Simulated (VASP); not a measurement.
# B2Ru (Pmmn) in VASP: single point with PBEsol

Aim: the single point of B2Ru with PBEsol.

All numbers are computed with VASP 6.6.1; they aren't measurements. Logs are shortened: lines on timing, memory, paths and dates and some standing lists are left out, and cuts for length are marked.

## (1) The cell of the first run

It takes space group Pmmn (No. 59, orthorhombic). Conventional cell: a = 2.852 Å, b = 4.623 Å, c = 4.023 Å, α = 90.00°, β = 90.00°, γ = 90.00°. Within 2.4 Å of B (site symmetry m) lie 3 B at 1.82 to 1.87 Å and 4 Ru at 2.16 to 2.26 Å. Within 2.9 Å of Ru (site symmetry mm2) lie 8 B at 2.16 to 2.26 Å and 2 Ru at 2.85 Å.

## (2) Single point, PBEsol

Contents of INCAR:

```
PREC = Accurate
ENCUT = 500
EDIFF = 1E-6
ISMEAR = 0
SIGMA = 0.1
LREAL = F
LASPH = T
NELM = 120
ALGO = Normal
ISIF = 2
LWAVE = F
LCHARG = T
GGA = PS
LELF = T
LVHAR = T
NBANDS = 29
GGA_COMPAT = F
```

Contents of KPOINTS:

```
regular mesh
0
Gamma
  12 8 10
```

Contents of POSCAR:

```
B2Ru
1.0
    2.8524761075      0.0000000000      0.0000000000
    0.0000000000      4.6231161940      0.0000000000
    0.0000000000      0.0000000000      4.0227309879
B Ru
4 2
Direct
    0.0000000000      0.8036553087      0.3626287142
    0.0000000000      0.1963446913      0.3626287142
    0.5000000000      0.3036553087      0.6373712858
    0.5000000000      0.6963446913      0.6373712858
    0.0000000000      0.0000000000      0.8487972994
    0.5000000000      0.5000000000      0.1512027006
```

Potentials or basis: VASP PAW PBE potentials, release 64 (B, Ru_pv).

The run is started by

```bash
$ cat potpaw_PBE.64/B/POTCAR potpaw_PBE.64/Ru_pv/POTCAR > POTCAR
$ mpirun -np 1 vasp_std > vasp.out
```

OUTCAR:

```text
PREC = Accurate
   ENCUT = 500
   EDIFF = 1E-6
   ISMEAR = 0
   LREAL = F
   LASPH = T
   NELM = 120
   ISIF = 2
   GGA = PS

 ion  position               nearest neighbor table
   1  0.000  0.804  0.363-   2 1.82   4 1.87   4 1.87   5 2.16   6 2.17   6 2.17   5 2.26
   2  0.000  0.196  0.363-   1 1.82   3 1.87   3 1.87   5 2.16   6 2.17   6 2.17   5 2.26
   3  0.500  0.304  0.637-   4 1.82   2 1.87   2 1.87   6 2.16   5 2.17   5 2.17   6 2.26
   4  0.500  0.696  0.637-   3 1.82   1 1.87   1 1.87   6 2.16   5 2.17   5 2.17   6 2.26
   5  0.000  0.000  0.849-   1 2.16   2 2.16   3 2.17   4 2.17   3 2.17   4 2.17   1 2.26   2 2.26
                             6 2.98   6 2.98   6 2.98   6 2.98
   6  0.500  0.500  0.151-   3 2.16   4 2.16   1 2.17   2 2.17   1 2.17   2 2.17   3 2.26   4 2.26
                             5 2.98   5 2.98   5 2.98   5 2.98

  LATTYP: Found a simple orthorhombic cell.
 ALAT       =     2.8524761075
 B/A-ratio  =     1.4102593103
 C/A-ratio  =     1.6207379202

  Lattice vectors:

 A1 = (  -2.8524761075,   0.0000000000,   0.0000000000)
 A2 = (   0.0000000000,   0.0000000000,   4.0227309879)
 A3 = (   0.0000000000,   4.6231161940,   0.0000000000)

Analysis of symmetry for initial positions (statically):
=====================================================================
 Subroutine PRICEL returns:
 Original cell was already a primitive cell.

 Routine SETGRP: Setting up the symmetry group for a
 simple orthorhombic supercell.

 Subroutine GETGRP returns: Found  8 space group operations
 (whereof  4 operations were pure point group operations)
 out of a pool of  8 trial point group operations.

The static configuration has the point symmetry C_2v.
 The point group associated with its full space group is D_2h.

Analysis of symmetry for dynamics (positions and initial velocities):
=====================================================================
 Subroutine PRICEL returns:
 Original cell was already a primitive cell.

 Routine SETGRP: Setting up the symmetry group for a
 simple orthorhombic supercell.

 Subroutine GETGRP returns: Found  8 space group operations
 (whereof  4 operations were pure point group operations)
 out of a pool of  8 trial point group operations.

The dynamic configuration has the point symmetry C_2v.
 The point group associated with its full space group is D_2h.

 Subroutine INISYM returns: Found  8 space group operations
 (whereof  4 operations are pure point group operations),
 and found     1 'primitive' translations

----------------------------------------------------------------------------------------

                                     Primitive cell

  volume of cell :      53.0491

  direct lattice vectors                    reciprocal lattice vectors
     2.852476107  0.000000000  0.000000000     0.350572612  0.000000000  0.000000000
     0.000000000  4.623116194  0.000000000     0.000000000  0.216304319  0.000000000
     0.000000000  0.000000000  4.022730988     0.000000000  0.000000000  0.248587341

  length of vectors
     2.852476107  4.623116194  4.022730988     0.350572612  0.216304319  0.248587341

  position of ions in fractional coordinates (direct lattice)
     0.000000000  0.803655309  0.362628714
     0.000000000  0.196344691  0.362628714
     0.500000000  0.303655309  0.637371286
     0.500000000  0.696344691  0.637371286
     0.000000000  0.000000000  0.848797299
     0.500000000  0.500000000  0.151202701

  ion indices of the primitive-cell ions
   primitive index   ion index
                 1           1
                 2           2
                 3           3
                 4           4
                 5           5
                 6           6

----------------------------------------------------------------------------------------

 KPOINTS: regular mesh

Automatic generation of k-mesh.
 Grid dimensions read from file:
 generate k-points for:   12    8   10

 Generating k-lattice:

  Cartesian coordinates                     Fractional coordinates (reciprocal lattice)
     0.029214384  0.000000000  0.000000000     0.083333333  0.000000000  0.000000000
     0.000000000  0.027038040  0.000000000     0.000000000  0.125000000  0.000000000
     0.000000000  0.000000000  0.024858734     0.000000000  0.000000000  0.100000000

  Length of vectors
     0.029214384  0.027038040  0.024858734

  Shift w.r.t. Gamma in fractional coordinates (k-lattice)
     0.000000000  0.000000000  0.000000000

 Subroutine IBZKPT returns following result:
 ===========================================

 Found    210 irreducible k-points:

 Following reciprocal coordinates:
            Coordinates               Weight
  0.000000  0.000000  0.000000      1.000000
  0.083333  0.000000  0.000000      2.000000
  0.166667  0.000000  0.000000      2.000000
  0.250000  0.000000  0.000000      2.000000
  0.333333  0.000000  0.000000      2.000000
  0.416667  0.000000  0.000000      2.000000
[... 16 lines left out ...]
  0.083333  0.375000  0.000000      4.000000
  0.166667  0.375000  0.000000      4.000000
 [... further k-points ...]
   k-points           NKPTS =    210   k-points in BZ     NKDIM =    210   number of bands    NBANDS=     29
   number of dos      NEDOS =    301   number of ions     NIONS =      6
   total plane-waves  NPLWV =  25920
   dimension x,y,z NGX =    24 NGY =   36 NGZ =   30
   dimension x,y,z NGXF=    48 NGYF=   72 NGZF=   60
   ions per type =               4   2
   NGX,Y,Z   is equivalent  to a cutoff of  13.99, 12.95, 12.40 a.u.
   NGXF,Y,Z  is equivalent  to a cutoff of  27.98, 25.89, 24.80 a.u.
 SYSTEM =  unknown system
   PREC   = accura    normal or accurate (medium, high low for compatibility)
   ISTART =      0    job   : 0-new  1-cont  2-samecut
   ICHARG =      2    charge: 1-file 2-atom 10-const
   ISPIN  =      1    spin polarized calculation?
   LNONCOLLINEAR =      F non collinear calculations
   LSORBIT =      F    spin-orbit coupling
   LASPH  =      T    aspherical Exc in radial PAW
   ENCUT  =  500.0 eV  36.75 Ry    6.06 a.u.   5.20  8.43  7.33*2*pi/ulx,y,z
   NELM   =    120;   NELMIN=  2; NELMDL= -5     # of ELM steps
   EDIFF  = 0.1E-05   stopping-criterion for ELM
   LREAL  =      F    real-space projection
   EDIFFG = 0.1E-04   stopping-criterion for IOM
   NSW    =      0    number of steps for IOM
   IBRION =     -1    ionic relax: 0-MD 1-quasi-New 2-CG
   NFREE  =      0    steps in history (QN), initial steepest desc. (CG)
   ISIF   =      2    stress and relaxation
   ISYM   =      2    0-nonsym 1-usesym 2-fastsym
   POTIM  = 0.5000    time-step for ionic-motion
   TEBEG  =    0.0;   TEEND  =   0.0 temperature during run
   PSTRESS=    0.0 pullay stress
   NELECT =      40.0000    total number of electrons
   NUPDOWN=      -1.0000    fix difference up-down
   EMIN   =  10.00;   EMAX   =-10.00  energy-range for DOS
   EFERMI =   0.00;   METHOD = LEGACY
   ISMEAR =     0;   SIGMA  =   0.10  broadening in eV -4-tet -1-fermi 0-gaus
   EFERMI_NEDOS =   21; number of points for ismear=-14 and -15
   IALGO  =     38    algorithm
   IMIX   =      4    mixing-type and parameters
     AMIX     =   0.40;   BMIX     =  1.00
     AMIX_MAG =   1.60;   BMIX_MAG =  1.00
  volume/ion in A,a.u.               =       8.84        59.67
  Fermi-wavevector in a.u.,A,eV,Ry     =   1.490055  2.815795 30.208514  2.220263
  Thomas-Fermi vector in A             =   2.602885
   LORBIT       =      0    0 simple, 1 ext, 2 COOP (PROOUT), +10 PAW based schemes
   GGA     = PS    functional components
   LHFCALC =     F    Hartree Fock is set to
   AEXX    =    0.0000 exact exchange contribution
   IVDW    =     0    specifies the selected vdW correction
   LEPSILON=     F    determine dielectric tensor
   LRPA    =     F    only Hartree local field effects (RPA)
 non-spin polarized calculation
 Gauss-broadening in eV      SIGMA  =   0.10
  energy-cutoff  :      500.00
  volume of cell :       53.05
 maximum number of plane-waves:      1376
 NGX is ok and might be reduce to    24
   NGX = 11   NGY = 17   NGZ = 15

 number of electron      40.0000007 magnetization

 Free energy of the ion-electron system (eV)
  ---------------------------------------------------
  ext. energy  EPLUGINS =         0.00000000
  ---------------------------------------------------
  free energy    TOTEN  =       -50.41808991 eV

  energy without entropy =      -50.41085341  energy(sigma->0) =      -50.41447166

 E-fermi :  10.7022     XC(G=0): -13.3241

 val. band max:       10.6999791399   @ k =   0.3333   0.1250   0.3000
 cond. band min:      10.7030382565   @ k =   0.1667   0.1250   0.5000
 fundamental gap:      0.0030591166
 Fermi energy:        10.7021536150

 k-point     1 :       0.0000    0.0000    0.0000
  band No.  band energies     occupation
      1     -33.1424      2.00000
      2     -33.1011      2.00000
      3     -32.9222      2.00000
      4     -32.6748      2.00000
      5     -32.6160      2.00000
      6     -32.5473      2.00000
[... 21 lines left out ...]
     28      17.8308      0.00000
     29      18.3610      0.00000

 k-point     2 :       0.0833    0.0000    0.0000
  band No.  band energies     occupation
      1     -33.1396      2.00000
      2     -33.0999      2.00000
      3     -32.9155      2.00000
      4     -32.6765      2.00000
      5     -32.6367      2.00000
      6     -32.5708      2.00000
[... 21 lines left out ...]
     28      18.1216      0.00000
     29      18.6588      0.00000

 k-point     3 :       0.1667    0.0000    0.0000
  band No.  band energies     occupation
      1     -33.1319      2.00000
      2     -33.0971      2.00000
      3     -32.8964      2.00000
      4     -32.6927      2.00000
      5     -32.6819      2.00000
      6     -32.6349      2.00000
[... 638 lines left out ...]
      5     -32.6144      2.00000
      6     -32.5884      2.00000
[... 21 lines left out ...]
     28      18.7957      0.00000
     29      18.9511      0.00000

 k-point    24 :       0.1667    0.3750    0.0000
  band No.  band energies     occupation
      1     -33.1281      2.00000
      2     -33.1167      2.00000
      3     -32.8327      2.00000
      4     -32.7572      2.00000
      5     -32.6642      2.00000
      6     -32.6375      2.00000
[... 21 lines left out ...]
     28      18.9792      0.00000
     29      19.1989      0.00000

 [... further k-points ...]

------------------------ aborting loop because EDIFF is reached ----------------------------------------

  FORCE on cell =-STRESS in cart. coord.  units (eV):
  Direction    XX          YY          ZZ          XY          YZ          ZX
  --------------------------------------------------------------------------------------
  -------------------------------------------------------------------------------------
  Total        0.0651302      0.0790614      0.0747548      0.0000000      0.0000000      0.0000000
  in kB        1.9670503      2.3877969      2.2577299      0.0000000      0.0000000      0.0000000
  external PRESSURE =       2.2041924 kB  Pullay stress =       0.0000000 kB

 VOLUME and BASIS-vectors are now :
 -----------------------------------------------------------------------------
  energy-cutoff  :      500.00
  volume of cell :       53.05
      direct lattice vectors                 reciprocal lattice vectors
     2.852476107  0.000000000  0.000000000     0.350572612  0.000000000  0.000000000
     0.000000000  4.623116194  0.000000000     0.000000000  0.216304319  0.000000000
     0.000000000  0.000000000  4.022730988     0.000000000  0.000000000  0.248587341

 POSITION                                       TOTAL-FORCE (eV/Angst)
 -----------------------------------------------------------------------------------
      0.00000      3.71539      1.45876         0.000000      0.002671     -0.011610
      0.00000      0.90772      1.45876         0.000000     -0.002671     -0.011610
      1.42624      1.40383      2.56397        -0.000000      0.002671      0.011610
      1.42624      3.21928      2.56397        -0.000000     -0.002671      0.011610
      0.00000      0.00000      3.41448        -0.000000     -0.000000      0.021431
      1.42624      2.31156      0.60825        -0.000000     -0.000000     -0.021431
 -----------------------------------------------------------------------------------
    total drift:                                0.000000     -0.000000      0.000000

  FREE ENERGIE OF THE ION-ELECTRON SYSTEM (eV)
  ---------------------------------------------------
  free  energy   TOTEN  =       -50.4180899135 eV

  energy  without entropy=      -50.4108534066  energy(sigma->0) =      -50.41447166
```

Run time: 7.6 min. Hardware: 1 thread of AMD EPYC 7R13, shared host; peak memory 0.33 GiB.

What came out:

* Free energy: -50.4181 eV
* Pressure: 0.2 GPa
* Largest force: 0.021 eV/Å
* Band gap on the k mesh: zero (band 20 reaches 11.59 eV, above the bottom of band 21 at 10.18 eV)

Forces on the atoms (eV/Å):
```
B    0.000  0.003 -0.012
B    0.000 -0.003 -0.012
B    0.000  0.003  0.012
B    0.000 -0.003  0.012
Ru   0.000  0.000  0.021
Ru   0.000  0.000 -0.021
```

Caveat: the PAW data sets were made with another functional, which shifts forces and pressure a little.
